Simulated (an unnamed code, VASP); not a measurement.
# Cross-check of LiB (P6_3/mmc) between VASP and the unnamed code

Aim: how closely do two programs agree when they are given the same cell, functional and k mesh? The cell is taken from a series of runs on this material, whose earlier steps may have relaxed, scaled, displaced or heated it; both programs get it as it stands.

Main program and level: unnamed code; plane waves, with VASP 6.6.1 beside it; HSE06.

## 1. Starting point

Symmetry: P6_3/mmc, No. 194, hexagonal system. Conventional cell: a = 3.987 Å, b = 3.987 Å, c = 3.107 Å, α = 90.00°, β = 90.00°, γ = 120.00°. Li has 9 B at 2.30 to 2.78 Å and 6 Li at 2.78 Å nearest. Nearest to B lie 2 B at 1.55 Å and 9 Li at 2.30 to 2.78 Å. Farther neighbours are not listed.

Coordinates:

```
Li B
1.0
     3.98683    0.00000    0.00000
    -1.99341    3.45269    0.00000
     0.00000    0.00000    3.10666
Li B
2 2
Direct
  0.33333 0.66667 0.25000
  0.66667 0.33333 0.75000
  0.00000 0.00000 0.25000
  0.00000 0.00000 0.75000
```

## 2. VASP: single point, HSE06

A single point takes one fixed geometry, so differences don't come from the geometry; what else differs is listed under the comparison.

Lines of VASP's logs that name or quote its potential files are left out.

The run reads the wave functions of an earlier VASP run, which isn't shown here.

Contents of INCAR:

```
SYSTEM = LiB
PREC = Accurate
ENCUT = 650
EDIFF = 1E-06
NELM = 100
ISMEAR = -1
SIGMA = 0.05
LREAL = .FALSE.
ALGO = Normal
LHFCALC = .TRUE.
AEXX = 0.25
GGA = PE
HFSCREEN = 0.208
LASPH = .TRUE.
NBANDS = 12
PRECFOCK = Fast
LORBIT = 11
LWAVE = .FALSE.
LCHARG = .FALSE.
KPAR = 8
ISIF = 2
```

Contents of POSCAR:

```
LiB
1.0
    3.9868252159      0.0000000000      0.0000000000
   -1.9934126079      3.4526919174      0.0000000000
    0.0000000000      0.0000000000      3.1066624268
Li B
2 2
Direct
    0.3333333333      0.6666666667      0.2500000000
    0.6666666667      0.3333333333      0.7500000000
    0.0000000000      0.0000000000      0.2500000000
    0.0000000000      0.0000000000      0.7500000000
```

Contents of KPOINTS:

```
Automatic mesh
0
Gamma
7 7 7
0 0 0
```

The projector-augmented-wave data sets are Li_sv and B (PBE family, release 64).

On the command line:

```console
mpirun -np 8 vasp_std
```

Numbers of over 12 decimals in the logs are rounded to 6 here.

Log:

```text
[banner, memory and clock lines left out]
running    8 mpi-ranks, on    1 nodes
 distrk:  each k-point on    1 cores,    8 groups
 distr:  one band on    1 cores,    1 groups

 POSCAR found type information on POSCAR LiB
 POSCAR found :  2 types and       4 ions
|                                                                             |
|           W    W    AA    RRRRR   N    N  II  N    N   GGGG   !!!           |
|           W    W   A  A   R    R  NN   N  II  NN   N  G    G  !!!           |
|           W    W  A    A  R    R  N N  N  II  N N  N  G       !!!           |
|           W WW W  AAAAAA  RRRRR   N  N N  II  N  N N  G  GGG   !            |
|           WW  WW  A    A  R   R   N   NN  II  N   NN  G    G                |
|           W    W  A    A  R    R  N    N  II  N    N   GGGG   !!!           |
|                                                                             |
|     For optimal performance we recommend to set                             |
|       NCORE = 2 up to number-of-cores-per-socket                            |
|     NCORE specifies how many cores store one orbital (NPAR=cpu/NCORE).      |
|     This setting can greatly improve the performance of VASP for DFT.       |
|     The default, NCORE=1 might be grossly inefficient on modern             |
|     multi-core architectures or massively parallel machines. Do your        |
|     Unfortunately you need to use the default for GW and RPA                |
|     calculations (for HF NCORE is supported but not extensively tested      |
|     yet).                                                                   |
|                                                                             |

 LDA part: xc-table for (Slater+PW92), standard interpolation
 found WAVECAR, reading the header
 POSCAR, INCAR and KPOINTS ok, starting setup
 FFT: planning ... GRIDC
 FFT: planning ... GRID_SOFT
 FFT: planning ... GRID
 reading WAVECAR
 the WAVECAR file was read successfully
 initial charge from wavefunction
 entering main loop
       N       E                     dE             d eps       ncg     rms          rms(c)
DAV:   1    -0.193521071383E+02   -0.19352E+02   -0.26870E-01   804   0.531E+00    0.325E-01
DAV:   2    -0.193528010657E+02   -0.69393E-03   -0.89149E-03  1072   0.835E-01    0.200E-01
DAV:   3    -0.193522796735E+02    0.52139E-03   -0.67074E-04   976   0.215E-01    0.112E-01
DAV:   4    -0.193521618106E+02    0.11786E-03   -0.15771E-04   936   0.941E-02    0.619E-02
DAV:   5    -0.193521299338E+02    0.31877E-04   -0.42883E-05  1224   0.501E-02    0.359E-02
DAV:   6    -0.193521195091E+02    0.10425E-04   -0.59817E-06  1192   0.215E-02    0.209E-02
DAV:   7    -0.193521163584E+02    0.31507E-05   -0.12175E-06   528   0.110E-02    0.121E-02
DAV:   8    -0.193521155338E+02    0.82455E-06   -0.88871E-07   464   0.848E-03
   1 F= -.19352116E+02 E0= -.19350747E+02  d E =-.273714E-02
```

From OUTCAR (step 2):

```text
ion  position               nearest neighbor table
   1  0.333  0.667  0.250-   3 2.30   3 2.30   3 2.30
   2  0.667  0.333  0.750-   4 2.30   4 2.30   4 2.30
   3  0.000  0.000  0.250-   4 1.55   4 1.55   1 2.30   1 2.30   1 2.30
   4  0.000  0.000  0.750-   3 1.55   3 1.55   2 2.30   2 2.30   2 2.30

  LATTYP: Found a hexagonal cell.
 ALAT       =     3.9868252159
 C/A-ratio  =     0.7792321606

 Subroutine GETGRP returns: Found 24 space group operations
 (whereof 12 operations were pure point group operations)

The static configuration has the point symmetry D_3d.
 The point group associated with its full space group is D_6h.

 Found     32 irreducible k-points:

   k-points           NKPTS =     32   k-points in BZ     NKDIM =    343   number of bands    NBANDS=     12

   dimension x,y,z NGX =    36 NGY =   36 NGZ =   28
   dimension x,y,z NGXF=    72 NGYF=   72 NGZF=   56

   ENCUT  =  650.0 eV  47.77 Ry    6.91 a.u.   8.29  8.29  6.46*2*pi/ulx,y,z

   NELECT =      12.0000    total number of electrons

 k-points in reciprocal lattice and weights: Automatic mesh
   0.00000000  0.00000000  0.00000000       0.003
   0.14285714  0.00000000  0.00000000       0.017
   0.28571429 -0.00000000  0.00000000       0.017
   0.42857143 -0.00000000  0.00000000       0.017
   0.14285714  0.14285714  0.00000000       0.017
   0.28571429  0.14285714  0.00000000       0.035
   0.42857143  0.14285714  0.00000000       0.017
   0.28571429  0.28571429  0.00000000       0.017
   0.00000000  0.00000000  0.14285714       0.006
[...]
0.42857143  0.14285714  0.42857143       0.035
   0.28571429  0.28571429  0.42857143       0.035

  exchange ACFDT corr.  =         0.00000000  see jH, gK, PRB 81, 115126

 average (electrostatic) potential at core
       1 -56.4136       2 -56.4136       3 -25.7285       4 -25.7285

 E-fermi :   3.0129

 k-point     1 :       0.0000    0.0000    0.0000
  band No.  band energies     occupation
    ...
      2     -46.5924      2.00000
      3      -9.0352      2.00000
      4      -1.5204      2.00000
      5       0.2243      2.00000
      6       0.2243      2.00000
      7       6.5913      0.00000
      8       7.3613      0.00000
      9       7.3613      0.00000
     10       9.3432      0.00000
     11      13.8938      0.00000
    ...

 k-point     2 :       0.1429    0.0000    0.0000
  band No.  band energies     occupation
    ...
      2     -46.5947      2.00000
      3      -8.9361      2.00000
      4      -1.4826      2.00000
      5      -0.4441      2.00000
      6      -0.0316      2.00000
      7       6.8297      0.00000
      8       7.7114      0.00000
      9       8.0831      0.00000
     10       9.8388      0.00000
     11      13.3298      0.00000
    ...

 k-point     3 :       0.2857   -0.0000    0.0000
  band No.  band energies     occupation
    ...
      2     -46.6008      2.00000
      3      -8.6868      2.00000
      4      -1.6595      2.00000
      5      -1.3958      2.00000
      6      -0.5117      2.00000
      7       6.5947      0.00000
      8       9.2646      0.00000
      9       9.9181      0.00000
     10      10.7316      0.00000
     11      12.7530      0.00000
    ...

  Total        0.2144278      0.2144278     -0.7096189      0.0000000     -0.0000000      0.0000000
  in kB        8.0336436      8.0336436    -26.5862234      0.0000000     -0.0000000      0.0000000
  external PRESSURE =      -3.5063121 kB  Pullay stress =       0.0000000 kB

  energy-cutoff  :      650.00
  volume of cell :       42.76
      direct lattice vectors                 reciprocal lattice vectors
     3.986825216  0.000000000  0.000000000     0.250826145  0.144814542  0.000000000
    -1.993412608  3.452691917  0.000000000     0.000000000  0.289629085  0.000000000
     0.000000000  0.000000000  3.106662427     0.000000000  0.000000000  0.321888851

 POSITION                                       TOTAL-FORCE (eV/Angst)
 -----------------------------------------------------------------------------------
     -0.00000      2.30179      0.77667        -0.000000      0.000000     -0.000000
      1.99341      1.15090      2.33000         0.000000     -0.000000      0.000000
      0.00000      0.00000      0.77667        -0.000000     -0.000000     -0.000000
      0.00000      0.00000      2.33000         0.000000      0.000000      0.000000
 -----------------------------------------------------------------------------------
    total drift:                                0.000000      0.000000      0.000000

  FREE ENERGIE OF THE ION-ELECTRON SYSTEM (eV)
  ---------------------------------------------------
  free  energy   TOTEN  =       -19.3521155338 eV

  energy  without entropy=      -19.3493783964  energy(sigma->0) =      -19.35074697

 total charge
# of ion       s       p       d       tot
------------------------------------------
    1        2.023   0.074   0.000   2.097
    2        2.023   0.074   0.000   2.097
    3        0.743   1.270   0.000   2.013
    4        0.743   1.270   0.000   2.013
--------------------------------------------------
tot          5.531   2.689   0.000   8.220

[... 3 further parts left out ...]
```

The run ends at a pressure of -0.35 GPa.

[end of part 1 of 2]

[Lines on the potential files, build, host, timing and source positions are cut from VASP's logs without a mark.]

[Logs are printed without paths, hosts, clocks, repeated set-up lines and the standing remarks that a program may print on its own settings, such as how far it seeks lower states.]

[Hosts, paths, dates, database ids (printed as entryN), source tags and the programs' standing remarks are cut or masked in the printed files.]

[VASP runs that did not converge can be left out without a line of their own.]
